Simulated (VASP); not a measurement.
# SnO2 (P4_2/mnm) in VASP: single point with LDA

Aim: the single point of SnO2 with LDA.

Everything below comes from runs of VASP 6.6.1. Logs are shortened: lines on timing, memory, paths and dates and some standing lists are left out, and cuts for length are marked.

### Step 1. The cell of the first run

The structure is tetragonal, space group P4_2/mnm (No. 136). Conventional cell: a = 4.723 Å, b = 4.723 Å, c = 3.191 Å, α = 90.00°, β = 90.00°, γ = 90.00°. Sn (site symmetry mmm) has 6 O at 2.04 to 2.06 Å within 2.7 Å. O (site symmetry m2m) has 3 Sn at 2.04 to 2.06 Å and 1 O at 2.59 Å within 2.7 Å.

### Step 2. Single point, LDA

INCAR

```
SYSTEM = SnO2
  ALGO = Normal
  EDIFF = 1E-6
  ENCUT = 520
  ISIF = 2
  ISMEAR = 0
  LASPH = .TRUE.
  LCHARG = .FALSE.
  LREAL = .FALSE.
  LUSENCCL = .FALSE.
  LWAVE = .FALSE.
  NBANDS = 35
  NELM = 60
  PREC = Accurate
  SIGMA = 0.01
```

KPOINTS

```
k-points
0
G
  3 3 4
  0 0 0
```

POSCAR

```
SnO2
1.0
    4.7230988104      0.0000000000      0.0000000000
    0.0000000000      4.7230988104      0.0000000000
    0.0000000000      0.0000000000      3.1907863726
Sn O
2 4
Direct
    0.0000000000      0.0000000000      0.0000000000
    0.5000000000      0.5000000000      0.5000000000
    0.3060806746      0.3060806746      0.0000000000
    0.1939193254      0.8060806746      0.5000000000
    0.6939193254      0.6939193254      0.0000000000
    0.8060806746      0.1939193254      0.5000000000
```

Potentials or basis: VASP PAW LDA potentials, release 64 (Sn_d, O).

Run with:

```bash
$ cat potpaw_LDA.64/Sn_d/POTCAR potpaw_LDA.64/O/POTCAR > POTCAR
$ mpirun -np 1 vasp_std > vasp.out
```

OUTCAR:

```text
SYSTEM = SnO2
   EDIFF = 1E-6
   ENCUT = 520
   ISIF = 2
   ISMEAR = 0
   LASPH = .TRUE.
   LREAL = .FALSE.
   NELM = 60
   PREC = Accurate

 ion  position               nearest neighbor table
   1  0.000  0.000  0.000-   3 2.04   5 2.04   4 2.06   6 2.06   4 2.06   6 2.06   2 3.70   2 3.70
                             2 3.70   2 3.70   2 3.70   2 3.70   2 3.70   2 3.70
   2  0.500  0.500  0.500-   4 2.04   6 2.04   5 2.06   3 2.06   3 2.06   5 2.06   1 3.70   1 3.70
                             1 3.70   1 3.70   1 3.70   1 3.70   1 3.70   1 3.70
   3  0.306  0.306  0.000-   1 2.04   2 2.06   2 2.06
   4  0.194  0.806  0.500-   2 2.04   1 2.06   1 2.06
   5  0.694  0.694  0.000-   1 2.04   2 2.06   2 2.06
   6  0.806  0.194  0.500-   2 2.04   1 2.06   1 2.06

  LATTYP: Found a simple tetragonal cell.
 ALAT       =     4.7230988104
 C/A-ratio  =     0.6755705313

  Lattice vectors:

 A1 = (   4.7230988104,   0.0000000000,   0.0000000000)
 A2 = (   0.0000000000,   4.7230988104,   0.0000000000)
 A3 = (   0.0000000000,   0.0000000000,   3.1907863726)

Analysis of symmetry for initial positions (statically):
=====================================================================
 Subroutine PRICEL returns:
 Original cell was already a primitive cell.

 Routine SETGRP: Setting up the symmetry group for a
 simple tetragonal supercell.

 Subroutine GETGRP returns: Found 16 space group operations
 (whereof  8 operations were pure point group operations)
 out of a pool of 16 trial point group operations.

The static configuration has the point symmetry D_2h.
 The point group associated with its full space group is D_4h.

Analysis of symmetry for dynamics (positions and initial velocities):
=====================================================================
 Subroutine PRICEL returns:
 Original cell was already a primitive cell.

 Routine SETGRP: Setting up the symmetry group for a
 simple tetragonal supercell.

 Subroutine GETGRP returns: Found 16 space group operations
 (whereof  8 operations were pure point group operations)
 out of a pool of 16 trial point group operations.

The dynamic configuration has the point symmetry D_2h.
 The point group associated with its full space group is D_4h.

 Subroutine INISYM returns: Found 16 space group operations
 (whereof  8 operations are pure point group operations),
 and found     1 'primitive' translations

----------------------------------------------------------------------------------------

                                     Primitive cell

  volume of cell :      71.1790

  direct lattice vectors                    reciprocal lattice vectors
     4.723098810  0.000000000  0.000000000     0.211725403  0.000000000  0.000000000
     0.000000000  4.723098810  0.000000000     0.000000000  0.211725403  0.000000000
     0.000000000  0.000000000  3.190786373     0.000000000  0.000000000  0.313402366

  length of vectors
     4.723098810  4.723098810  3.190786373     0.211725403  0.211725403  0.313402366

  position of ions in fractional coordinates (direct lattice)
     0.000000000  0.000000000  0.000000000
     0.500000000  0.500000000  0.500000000
     0.306080675  0.306080675  0.000000000
     0.193919325  0.806080675  0.500000000
     0.693919325  0.693919325  0.000000000
     0.806080675  0.193919325  0.500000000

  ion indices of the primitive-cell ions
   primitive index   ion index
                 1           1
                 2           2
                 3           3
                 4           4
                 5           5
                 6           6

----------------------------------------------------------------------------------------

 KPOINTS: k-points

Automatic generation of k-mesh.
 Grid dimensions read from file:
 generate k-points for:    3    3    4

 Generating k-lattice:

  Cartesian coordinates                     Fractional coordinates (reciprocal lattice)
     0.070575134  0.000000000  0.000000000     0.333333333  0.000000000  0.000000000
     0.000000000  0.070575134  0.000000000     0.000000000  0.333333333  0.000000000
     0.000000000  0.000000000  0.078350592     0.000000000  0.000000000  0.250000000

  Length of vectors
     0.070575134  0.070575134  0.078350592

  Shift w.r.t. Gamma in fractional coordinates (k-lattice)
     0.000000000  0.000000000  0.000000000

 Subroutine IBZKPT returns following result:
 ===========================================

 Found      9 irreducible k-points:

 Following reciprocal coordinates:
            Coordinates               Weight
  0.000000  0.000000  0.000000      1.000000
  0.333333  0.000000  0.000000      4.000000
  0.333333  0.333333  0.000000      4.000000
  0.000000  0.000000  0.250000      2.000000
  0.333333  0.000000  0.250000      8.000000
  0.333333  0.333333  0.250000      8.000000
  0.000000  0.000000  0.500000      1.000000
  0.333333  0.000000  0.500000      4.000000
  0.333333  0.333333  0.500000      4.000000
   k-points           NKPTS =      9   k-points in BZ     NKDIM =      9   number of bands    NBANDS=     35
   number of dos      NEDOS =    301   number of ions     NIONS =      6
   total plane-waves  NPLWV =  31104
   dimension x,y,z NGX =    36 NGY =   36 NGZ =   24
   dimension x,y,z NGXF=    72 NGYF=   72 NGZF=   48
   ions per type =               2   4
   NGX,Y,Z   is equivalent  to a cutoff of  12.67, 12.67, 12.50 a.u.
   NGXF,Y,Z  is equivalent  to a cutoff of  25.34, 25.34, 25.01 a.u.
 SYSTEM =  SnO2
   PREC   = accura    normal or accurate (medium, high low for compatibility)
   ISTART =      0    job   : 0-new  1-cont  2-samecut
   ICHARG =      2    charge: 1-file 2-atom 10-const
   ISPIN  =      1    spin polarized calculation?
   LNONCOLLINEAR =      F non collinear calculations
   LSORBIT =      F    spin-orbit coupling
   LASPH  =      T    aspherical Exc in radial PAW
   ENCUT  =  520.0 eV  38.22 Ry    6.18 a.u.   8.78  8.78  5.93*2*pi/ulx,y,z
   NELM   =     60;   NELMIN=  2; NELMDL= -5     # of ELM steps
   EDIFF  = 0.1E-05   stopping-criterion for ELM
   LREAL  =      F    real-space projection
   EDIFFG = 0.1E-04   stopping-criterion for IOM
   NSW    =      0    number of steps for IOM
   IBRION =     -1    ionic relax: 0-MD 1-quasi-New 2-CG
   NFREE  =      0    steps in history (QN), initial steepest desc. (CG)
   ISIF   =      2    stress and relaxation
   ISYM   =      2    0-nonsym 1-usesym 2-fastsym
   POTIM  = 0.5000    time-step for ionic-motion
   TEBEG  =    0.0;   TEEND  =   0.0 temperature during run
   PSTRESS=    0.0 pullay stress
   NELECT =      52.0000    total number of electrons
   NUPDOWN=      -1.0000    fix difference up-down
   EMIN   =  10.00;   EMAX   =-10.00  energy-range for DOS
   EFERMI =   0.00;   METHOD = LEGACY
   ISMEAR =     0;   SIGMA  =   0.01  broadening in eV -4-tet -1-fermi 0-gaus
   EFERMI_NEDOS =   21; number of points for ismear=-14 and -15
   IALGO  =     38    algorithm
   IMIX   =      4    mixing-type and parameters
     AMIX     =   0.40;   BMIX     =  1.00
     AMIX_MAG =   1.60;   BMIX_MAG =  1.00
  volume/ion in A,a.u.               =      11.86        80.06
  Fermi-wavevector in a.u.,A,eV,Ry     =   1.474434  2.786276 29.578463  2.173956
  Thomas-Fermi vector in A             =   2.589206
   LORBIT       =      0    0 simple, 1 ext, 2 COOP (PROOUT), +10 PAW based schemes
   GGA     = CA    functional components
   LHFCALC =     F    Hartree Fock is set to
   AEXX    =    0.0000 exact exchange contribution
   IVDW    =     0    specifies the selected vdW correction
   LEPSILON=     F    determine dielectric tensor
   LRPA    =     F    only Hartree local field effects (RPA)
 non-spin polarized calculation
 Gauss-broadening in eV      SIGMA  =   0.01
  energy-cutoff  :      520.00
  volume of cell :       71.18
 maximum number of plane-waves:      1931
 NGX is ok and might be reduce to    36
   NGX = 17   NGY = 17   NGZ = 11

 number of electron      51.9999988 magnetization

 Free energy of the ion-electron system (eV)
  ---------------------------------------------------
  ext. energy  EPLUGINS =         0.00000000
  ---------------------------------------------------
  free energy    TOTEN  =       -42.26548499 eV

  energy without entropy =      -42.26548499  energy(sigma->0) =      -42.26548499

 E-fermi :   6.0107     XC(G=0): -11.8282

 val. band max:        5.9332036357   @ k =   0.0000   0.0000   0.0000
 cond. band min:       7.1213932749   @ k =   0.0000   0.0000   0.0000
 fundamental gap:      1.1881896392
 Fermi energy:         6.0106977837

 k-point     1 :       0.0000    0.0000    0.0000
  band No.  band energies     occupation
      1     -15.0887      2.00000
      2     -14.3105      2.00000
      3     -14.0377      2.00000
      4     -14.0181      2.00000
      5     -14.0181      2.00000
      6     -13.9404      2.00000
[... 27 lines left out ...]
     34      17.8946      0.00000
     35      18.3100      0.00000

 k-point     2 :       0.3333    0.0000    0.0000
  band No.  band energies     occupation
      1     -14.9216      2.00000
      2     -14.5178      2.00000
      3     -14.0360      2.00000
      4     -14.0181      2.00000
      5     -14.0119      2.00000
      6     -14.0117      2.00000
[... 27 lines left out ...]
     34      17.9401      0.00000
     35      18.2052      0.00000

 k-point     3 :       0.3333    0.3333    0.0000
  band No.  band energies     occupation
      1     -14.8826      2.00000
      2     -14.6889      2.00000
      3     -14.0235      2.00000
      4     -14.0202      2.00000
      5     -14.0129      2.00000
      6     -14.0120      2.00000
[... 27 lines left out ...]
     34      17.7958      0.00000
     35      18.0107      0.00000
[... 153 lines left out ...]
 k-point     8 :       0.3333    0.0000    0.5000
  band No.  band energies     occupation
      1     -14.9667      2.00000
      2     -14.9667      2.00000
      3     -14.1010      2.00000
      4     -14.1010      2.00000
      5     -13.8747      2.00000
      6     -13.8747      2.00000
[... 27 lines left out ...]
     34      17.4942      0.00000
     35      18.3291      0.00000

 k-point     9 :       0.3333    0.3333    0.5000
  band No.  band energies     occupation
      1     -14.9709      2.00000
      2     -14.8179      2.00000
      3     -14.3589      2.00000
      4     -14.1080      2.00000
      5     -13.8762      2.00000
      6     -13.8728      2.00000
[... 27 lines left out ...]
     34      17.3994      0.00000
     35      18.3054      0.00000

------------------------ aborting loop because EDIFF is reached ----------------------------------------

  FORCE on cell =-STRESS in cart. coord.  units (eV):
  Direction    XX          YY          ZZ          XY          YZ          ZX
  --------------------------------------------------------------------------------------
  -------------------------------------------------------------------------------------
  Total        0.3170120      0.3170120      0.5617696      0.0000000      0.0000000      0.0000000
  in kB        7.1356650      7.1356650     12.6449468      0.0000000      0.0000000      0.0000000
  external PRESSURE =       8.9720923 kB  Pullay stress =       0.0000000 kB

 VOLUME and BASIS-vectors are now :
 -----------------------------------------------------------------------------
  energy-cutoff  :      520.00
  volume of cell :       71.18
      direct lattice vectors                 reciprocal lattice vectors
     4.723098810  0.000000000  0.000000000     0.211725403  0.000000000  0.000000000
     0.000000000  4.723098810  0.000000000     0.000000000  0.211725403  0.000000000
     0.000000000  0.000000000  3.190786373     0.000000000  0.000000000  0.313402366

 POSITION                                       TOTAL-FORCE (eV/Angst)
 -----------------------------------------------------------------------------------
      0.00000      0.00000      0.00000         0.000000     -0.000000      0.000000
      2.36155      2.36155      1.59539         0.000000     -0.000000      0.000000
      1.44565      1.44565      0.00000        -0.016469     -0.016469     -0.000000
      0.91590      3.80720      1.59539         0.016469     -0.016469     -0.000000
      3.27745      3.27745      0.00000         0.016469      0.016469      0.000000
      3.80720      0.91590      1.59539        -0.016469      0.016469      0.000000
 -----------------------------------------------------------------------------------
    total drift:                                0.000000      0.000000      0.000000

  FREE ENERGIE OF THE ION-ELECTRON SYSTEM (eV)
  ---------------------------------------------------
  free  energy   TOTEN  =       -42.2654849940 eV

  energy  without entropy=      -42.2654849940  energy(sigma->0) =      -42.26548499
```

Wall time 12 s (1 × NVIDIA H100 80GB with 1 thread of AMD EPYC 7R13 (Zen 3), shared host); peak memory 1.2 GiB.

Results:

| Item | Value |
| --- | --- |
| Free energy | -42.2655 eV |
| Pressure | 0.9 GPa |
| Largest force | 0.023 eV/Å |
| Band gap on the k mesh | 1.19 eV |

Forces in eV/Å, atoms in the order of the input:
```
Sn   0.000  0.000  0.000
Sn   0.000  0.000  0.000
O   -0.016 -0.016  0.000
O    0.016 -0.016  0.000
O    0.016  0.016  0.000
O   -0.016  0.016  0.000
```

Levels at points of the mesh, in eV from the valence-band top:
```csv
k point,band 23,band 24,band 25,band 26,band 27,band 28,band 29,band 30
"(0.00, 0.00, 0.00)",-1.28,-0.81,-0.81,0.00,1.19,5.95,6.07,6.07
"(0.00, 0.00, 0.50)",-1.73,-1.73,-1.29,-1.29,6.07,6.07,9.54,9.54
```

Caveat: the k points lie up to 0.49 Å⁻¹ apart; spin-orbit coupling is left out, which moves the levels of the heavy elements. As with any semilocal functional, this LDA gap is likely too small.
